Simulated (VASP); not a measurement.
# YIn (P4mm) in VASP: notebook, part 2 of 2

VASP 6.6.1. The steps go on from the part before.

## 4. Single point, PBEsol (all Y atoms moved -0.250 Å, as atom 1 along Cartesian [0 0 1])

File INCAR:

```
  ALGO = Fast
  EDIFF = 1E-6
  ENCUT = 520
  GGA = PS
  ISIF = 2
  ISMEAR = 0
  LASPH = T
  LCHARG = F
  LREAL = F
  LWAVE = F
  NBANDS = 19
  NELM = 80
  PREC = Accurate
  SIGMA = 0.15
```

File KPOINTS:

```
k-points
0
Gamma
  12 12 12
```

File POSCAR:

```
YIn
1.0
    3.8100000000      0.0000000000      0.0000000000
    0.0000000000      3.8100000000      0.0000000000
    0.0000000000      0.0000000000      3.8100000000
Y In
1 1
Direct
    0.5000000000      0.5000000000      0.4343832021
    0.0000000000      0.0000000000      0.0000000000
```

Potentials or basis: VASP PAW PBE potentials, release 64 (Y_sv, In_d).

The run is started by

```bash
$ cat potpaw_PBE.64/Y_sv/POTCAR potpaw_PBE.64/In_d/POTCAR > POTCAR
$ mpirun -np 1 vasp_std > vasp.out
```

OUTCAR:

```text
EDIFF = 1E-6
   ENCUT = 520
   GGA = PS
   ISIF = 2
   ISMEAR = 0
   LASPH = T
   LREAL = F
   NELM = 80
   PREC = Accurate

 ion  position               nearest neighbor table
   1  0.500  0.500  0.434-   2 3.16   2 3.16   2 3.16   2 3.16   2 3.45   2 3.45   2 3.45   2 3.45

   2  0.000  0.000  0.000-   1 3.16   1 3.16   1 3.16   1 3.16   1 3.45   1 3.45   1 3.45   1 3.45

  LATTYP: Found a simple cubic cell.
 ALAT       =     3.8100000000

  Lattice vectors:

 A1 = (   3.8100000000,   0.0000000000,   0.0000000000)
 A2 = (   0.0000000000,   3.8100000000,   0.0000000000)
 A3 = (   0.0000000000,   0.0000000000,   3.8100000000)

Analysis of symmetry for initial positions (statically):
=====================================================================
 Subroutine PRICEL returns:
 Original cell was already a primitive cell.

 Routine SETGRP: Setting up the symmetry group for a
 simple cubic supercell.

 Subroutine GETGRP returns: Found  8 space group operations
 (whereof  8 operations were pure point group operations)
 out of a pool of 48 trial point group operations.

The static configuration has the point symmetry C_4v.

Analysis of symmetry for dynamics (positions and initial velocities):
=====================================================================
 Subroutine PRICEL returns:
 Original cell was already a primitive cell.

 Routine SETGRP: Setting up the symmetry group for a
 simple cubic supercell.

 Subroutine GETGRP returns: Found  8 space group operations
 (whereof  8 operations were pure point group operations)
 out of a pool of 48 trial point group operations.

The dynamic configuration has the point symmetry C_4v.

 Subroutine INISYM returns: Found  8 space group operations
 (whereof  8 operations are pure point group operations),
 and found     1 'primitive' translations

----------------------------------------------------------------------------------------

                                     Primitive cell

  volume of cell :      55.3063

  direct lattice vectors                    reciprocal lattice vectors
     3.810000000  0.000000000  0.000000000     0.262467192  0.000000000  0.000000000
     0.000000000  3.810000000  0.000000000     0.000000000  0.262467192  0.000000000
     0.000000000  0.000000000  3.810000000     0.000000000  0.000000000  0.262467192

  length of vectors
     3.810000000  3.810000000  3.810000000     0.262467192  0.262467192  0.262467192

  position of ions in fractional coordinates (direct lattice)
     0.500000000  0.500000000  0.434383202
     0.000000000  0.000000000  0.000000000

  ion indices of the primitive-cell ions
   primitive index   ion index
                 1           1
                 2           2

----------------------------------------------------------------------------------------

 KPOINTS: k-points

Automatic generation of k-mesh.
 Grid dimensions read from file:
 generate k-points for:   12   12   12

 Generating k-lattice:

  Cartesian coordinates                     Fractional coordinates (reciprocal lattice)
     0.021872266  0.000000000  0.000000000     0.083333333  0.000000000  0.000000000
     0.000000000  0.021872266  0.000000000     0.000000000  0.083333333  0.000000000
     0.000000000  0.000000000  0.021872266     0.000000000  0.000000000  0.083333333

  Length of vectors
     0.021872266  0.021872266  0.021872266

  Shift w.r.t. Gamma in fractional coordinates (k-lattice)
     0.000000000  0.000000000  0.000000000

 Subroutine IBZKPT returns following result:
 ===========================================

 Found    196 irreducible k-points:

 Following reciprocal coordinates:
            Coordinates               Weight
  0.000000  0.000000  0.000000      1.000000
  0.083333  0.000000  0.000000      4.000000
  0.000000  0.000000  0.083333      2.000000
  0.166667  0.000000  0.000000      4.000000
  0.000000  0.000000  0.166667      2.000000
  0.250000  0.000000  0.000000      4.000000
[... 16 lines left out ...]
  0.000000  0.333333  0.083333      8.000000
  0.083333  0.000000  0.333333      8.000000
 [... further k-points ...]
   k-points           NKPTS =    196   k-points in BZ     NKDIM =    196   number of bands    NBANDS=     19
   number of dos      NEDOS =    301   number of ions     NIONS =      2
   total plane-waves  NPLWV =  21952
   dimension x,y,z NGX =    28 NGY =   28 NGZ =   28
   dimension x,y,z NGXF=    56 NGYF=   56 NGZF=   56
   ions per type =               1   1
   NGX,Y,Z   is equivalent  to a cutoff of  12.22, 12.22, 12.22 a.u.
   NGXF,Y,Z  is equivalent  to a cutoff of  24.44, 24.44, 24.44 a.u.
 SYSTEM =  unknown system
   PREC   = accura    normal or accurate (medium, high low for compatibility)
   ISTART =      0    job   : 0-new  1-cont  2-samecut
   ICHARG =      2    charge: 1-file 2-atom 10-const
   ISPIN  =      1    spin polarized calculation?
   LNONCOLLINEAR =      F non collinear calculations
   LSORBIT =      F    spin-orbit coupling
   LASPH  =      T    aspherical Exc in radial PAW
   ENCUT  =  520.0 eV  38.22 Ry    6.18 a.u.   7.08  7.08  7.08*2*pi/ulx,y,z
   NELM   =     80;   NELMIN=  2; NELMDL= -5     # of ELM steps
   EDIFF  = 0.1E-05   stopping-criterion for ELM
   LREAL  =      F    real-space projection
   EDIFFG = 0.1E-04   stopping-criterion for IOM
   NSW    =      0    number of steps for IOM
   IBRION =     -1    ionic relax: 0-MD 1-quasi-New 2-CG
   NFREE  =      0    steps in history (QN), initial steepest desc. (CG)
   ISIF   =      2    stress and relaxation
   ISYM   =      2    0-nonsym 1-usesym 2-fastsym
   POTIM  = 0.5000    time-step for ionic-motion
   TEBEG  =    0.0;   TEEND  =   0.0 temperature during run
   PSTRESS=    0.0 pullay stress
   NELECT =      24.0000    total number of electrons
   NUPDOWN=      -1.0000    fix difference up-down
   EMIN   =  10.00;   EMAX   =-10.00  energy-range for DOS
   EFERMI =   0.00;   METHOD = LEGACY
   ISMEAR =     0;   SIGMA  =   0.15  broadening in eV -4-tet -1-fermi 0-gaus
   EFERMI_NEDOS =   21; number of points for ismear=-14 and -15
   IALGO  =     68    algorithm
   IMIX   =      4    mixing-type and parameters
     AMIX     =   0.40;   BMIX     =  1.00
     AMIX_MAG =   1.60;   BMIX_MAG =  1.00
  volume/ion in A,a.u.               =      27.65       186.61
  Fermi-wavevector in a.u.,A,eV,Ry     =   1.239425  2.342174 20.900922  1.536174
  Thomas-Fermi vector in A             =   2.373909
   LORBIT       =      0    0 simple, 1 ext, 2 COOP (PROOUT), +10 PAW based schemes
   GGA     = PS    functional components
   LHFCALC =     F    Hartree Fock is set to
   AEXX    =    0.0000 exact exchange contribution
   IVDW    =     0    specifies the selected vdW correction
   LEPSILON=     F    determine dielectric tensor
   LRPA    =     F    only Hartree local field effects (RPA)
 non-spin polarized calculation
 RMM-DIIS sequential band-by-band and
 Gauss-broadening in eV      SIGMA  =   0.15
  energy-cutoff  :      520.00
  volume of cell :       55.31
 maximum number of plane-waves:      1504
   NGX = 15   NGY = 15   NGZ = 15

 number of electron      23.9999989 magnetization

 Free energy of the ion-electron system (eV)
  ---------------------------------------------------
  ext. energy  EPLUGINS =         0.00000000
  ---------------------------------------------------
  free energy    TOTEN  =       -10.78397461 eV

  energy without entropy =      -10.77064910  energy(sigma->0) =      -10.77731185

 E-fermi :   5.5182     XC(G=0): -10.1958

 val. band max:        5.4982771004   @ k =   0.3333   0.0000   0.0000
 cond. band min:       5.5289299088   @ k =   0.5000   0.4167   0.0833
 fundamental gap:      0.0306528084
 Fermi energy:         5.5181617435

 k-point     1 :       0.0000    0.0000    0.0000
  band No.  band energies     occupation
      1     -37.4851      2.00000
      2     -17.4260      2.00000
      3     -17.4226      2.00000
      4     -17.4226      2.00000
      5      -8.8072      2.00000
      6      -8.8036      2.00000
[... 11 lines left out ...]
     18       8.9813      0.00000
     19      11.5097      0.00000
[... 485 lines left out ...]
 k-point    24 :       0.0833    0.0000    0.3333
  band No.  band energies     occupation
      1     -37.4766      2.00000
      2     -17.5647      2.00000
      3     -17.4246      2.00000
      4     -17.4114      2.00000
      5      -8.7926      2.00000
      6      -8.7464      2.00000
[... 11 lines left out ...]
     18      11.9747      0.00000
     19      12.7220      0.00000

 [... further k-points ...]

------------------------ aborting loop because EDIFF is reached ----------------------------------------

  FORCE on cell =-STRESS in cart. coord.  units (eV):
  Direction    XX          YY          ZZ          XY          YZ          ZX
  --------------------------------------------------------------------------------------
  -------------------------------------------------------------------------------------
  Total       -1.1960597     -1.1960597     -1.3808738      0.0000000      0.0000000     -0.0000000
  in kB      -34.6488258    -34.6488258    -40.0027311      0.0000000      0.0000000     -0.0000000
  external PRESSURE =     -36.4334609 kB  Pullay stress =       0.0000000 kB

 VOLUME and BASIS-vectors are now :
 -----------------------------------------------------------------------------
  energy-cutoff  :      520.00
  volume of cell :       55.31
      direct lattice vectors                 reciprocal lattice vectors
     3.810000000  0.000000000  0.000000000     0.262467192  0.000000000  0.000000000
     0.000000000  3.810000000  0.000000000     0.000000000  0.262467192  0.000000000
     0.000000000  0.000000000  3.810000000     0.000000000  0.000000000  0.262467192

 POSITION                                       TOTAL-FORCE (eV/Angst)
 -----------------------------------------------------------------------------------
      1.90500      1.90500      1.65500        -0.000000      0.000000      0.605333
      0.00000      0.00000      0.00000         0.000000     -0.000000     -0.605333
 -----------------------------------------------------------------------------------
    total drift:                                0.000000      0.000000     -0.000323

  FREE ENERGIE OF THE ION-ELECTRON SYSTEM (eV)
  ---------------------------------------------------
  free  energy   TOTEN  =       -10.7839746089 eV

  energy  without entropy=      -10.7706491003  energy(sigma->0) =      -10.77731185
```

OSZICAR:

```text
N       E                     dE             d eps       ncg     rms          rms(c)
DAV:   1     0.167632923668E+03    0.16763E+03   -0.11806E+04  7479   0.145E+03
DAV:   2     0.165671971600E+01   -0.16598E+03   -0.16200E+03  7618   0.359E+02
DAV:   3    -0.107920848447E+02   -0.12449E+02   -0.12311E+02 12544   0.881E+01
[... 15 lines left out ...]
RMM:  19    -0.107839679410E+02    0.25304E-04   -0.10066E-04 11026   0.530E-02    0.873E-03
RMM:  20    -0.107839718259E+02   -0.38850E-05   -0.49039E-05 10674   0.383E-02    0.262E-02
RMM:  21    -0.107839725272E+02   -0.70126E-06   -0.18597E-05  9633   0.214E-02    0.631E-03
RMM:  22    -0.107839737419E+02   -0.12147E-05   -0.13664E-05  8601   0.118E-02    0.584E-03
RMM:  23    -0.107839746089E+02   -0.86706E-06   -0.82636E-06  7660   0.909E-03
   1 F= -.10783975E+02 E0= -.10777312E+02  d E =-.133255E-01
```

stdout:

```text
POSCAR found type information on POSCAR Y In
 POSCAR found :  2 types and       2 ions
 scaLAPACK will be used
 -----------------------------------------------------------------------------
|                                                                             |
|                                                                             |
|     You enforced a specific xc type in the INCAR file but a different       |
|     I HOPE YOU KNOW WHAT YOU ARE DOING!                                     |
|                                                                             |
 -----------------------------------------------------------------------------

 LDA part: xc-table for (Slater+PW92), standard interpolation
 POSCAR, INCAR and KPOINTS ok, starting setup
 FFT: planning ... GRIDC
 FFT: planning ... GRID_SOFT
 FFT: planning ... GRID
 WAVECAR not read
 entering main loop
WARNING in EDDRMM: call to ZHEGV failed, returncode =   6  3     16
WARNING in EDDRMM: call to ZHEGV failed, returncode =   8  4     18
WARNING in EDDRMM: call to ZHEGV failed, returncode =   6  3     15
WARNING in EDDRMM: call to ZHEGV failed, returncode =   6  3     18
WARNING in EDDRMM: call to ZHEGV failed, returncode =   6  3     16
WARNING in EDDRMM: call to ZHEGV failed, returncode =   6  3     13
WARNING in EDDRMM: call to ZHEGV failed, returncode =   8  4     13
WARNING in EDDRMM: call to ZHEGV failed, returncode =   8  4     13
WARNING in EDDRMM: call to ZHEGV failed, returncode =   6  3     13
WARNING in EDDRMM: call to ZHEGV failed, returncode =   8  4     16
```

Run time: 6.2 min. Hardware: 1 thread of Oxide Virtual Turin-like, shared host; peak memory 0.31 GiB.

Results:

| Property | Result |
| --- | --- |
| Free energy | -10.7840 eV |
| Pressure | -3.6 GPa |
| Largest force | 0.605 eV/Å |
| Band gap on the k mesh | zero (bands 12 and 13 overlap by 2.23 eV) |

Forces on the atoms (eV/Å):
```
Y    0.000  0.000  0.605
In   0.000  0.000 -0.605
```

Caveat: the cell differs from its parent crystal (all Y atoms moved -0.250 Å, as atom 1 along Cartesian [0 0 1]); the cell stands under tension; the PAW data sets were made with another functional, which shifts forces and pressure a little; spin-orbit coupling is left out, which moves the levels of the heavy elements.

## 5. Single point, PBEsol (all Y atoms moved +0.125 Å, as atom 1 along Cartesian [0 0 1])

File INCAR:

```
SYSTEM = YIn
PREC = Accurate
ENCUT = 520
EDIFF = 1E-7
ISMEAR = 0
SIGMA = 0.15
LREAL = .FALSE.
LASPH = .TRUE.
NELM = 80
ALGO = Fast
ISIF = 2
LWAVE = .FALSE.
LCHARG = .FALSE.
GGA = PS
NBANDS = 19
```

File KPOINTS:

```
Automatic mesh
0
G
  12 12 12
  0 0 0
```

POSCAR: that of step 4 with these lines changed.

```diff
@@ -8,3 +8,3 @@
 Direct
-    0.5000000000      0.5000000000      0.4343832021
+    0.5000000000      0.5000000000      0.5328083990
     0.0000000000      0.0000000000      0.0000000000
```

The run is started by

```bash
$ cat potpaw_PBE.64/Y_sv/POTCAR potpaw_PBE.64/In_d/POTCAR > POTCAR
$ mpirun -np 1 vasp_std > vasp.out
```

Wall time 7.4 min (1 thread of Oxide Virtual Turin-like, shared host); peak memory 0.31 GiB.

The run converged. Its results:

```
Free energy            : -10.8400 eV
Pressure               : -4.2 GPa
Largest force          : 0.295 eV/Å
Band gap on the k mesh : zero (bands 12 and 13 overlap by 2.47 eV)
```

Forces on the atoms (eV/Å):
```
Y    0.000  0.000 -0.295
In   0.000  0.000  0.295
```

Stress tensor (GPa, compression positive):
```
-4.19  0.00  0.00
 0.00 -4.19  0.00
 0.00  0.00 -4.32
```

Levels at points of the mesh, in eV from the Fermi level:
| k point | band 8 | band 9 | band 10 | band 11 | band 12 | band 13 | band 14 | band 15 | band 16 | band 17 |
| --- | --- | --- | --- | --- | --- | --- | --- | --- | --- | --- |
| (0.00, 0.00, 0.00) | -14.23 | -14.23 | -7.88 | -0.33 | -0.29 | 2.79 | 2.79 | 2.92 | 3.30 | 3.35 |
| (0.50, 0.00, 0.00) | -14.22 | -14.19 | -5.66 | -4.00 | 0.14 | 0.61 | 0.65 | 3.36 | 4.33 | 6.32 |
| (0.00, 0.00, 0.50) | -14.22 | -14.19 | -5.67 | -3.99 | 0.14 | 0.63 | 0.63 | 3.35 | 4.35 | 6.45 |
| (0.50, 0.50, 0.00) | -14.24 | -14.12 | -5.15 | -1.45 | -1.45 | -0.43 | 2.06 | 2.06 | 4.35 | 4.45 |
| (0.00, 0.50, 0.50) | -14.24 | -14.12 | -5.13 | -1.48 | -1.46 | -0.40 | 2.03 | 2.07 | 4.44 | 4.46 |
| (0.50, 0.50, 0.50) | -14.12 | -14.12 | -2.81 | -2.36 | -2.36 | -2.21 | 3.51 | 3.51 | 3.54 | 4.56 |

Caveat: the cell differs from its parent crystal (all Y atoms moved +0.125 Å, as atom 1 along Cartesian [0 0 1]); the cell stands under tension; the PAW data sets were made with another functional, which shifts forces and pressure a little; spin-orbit coupling is left out, which moves the levels of the heavy elements.

## 6. Summary

```tsv
cell	further INCAR settings	gap on the mesh (eV)	pressure (GPa)	largest force (eV/Å)
as given, atomic positions A	ALGO = Fast; EDIFF = 1e-06; NBANDS = 19	none	-1.3	1.27
as given, atomic positions B	ALGO = Fast; EDIFF = 1e-06; NBANDS = 19	none	-2.7	0.93
as given, atomic positions C	ALGO = Fast; EDIFF = 1e-06; NBANDS = 19	none	-3.6	0.61
as given, atomic positions D	ALGO = Fast; EDIFF = 1e-07; NBANDS = 19	none	-4.2	0.29
```

Alike in all rows: task single point; level PBEsol; potentials or basis VASP PAW PBE potentials, release 64 (Y_sv, In_d); no spin polarisation; k mesh 12 × 12 × 12; cutoff (eV) 520; smearing gaussian 0.15 eV.

Caveats: the PAW data sets were made with another functional, which shifts forces and pressure a little; spin-orbit coupling is left out, which moves the levels of the heavy elements; the cell stands under tension (at least some runs).

Absolute energies hang on the potentials; compare differences alone.

The gap in the log of VASP goes by the Fermi energy; the results here count the filled bands.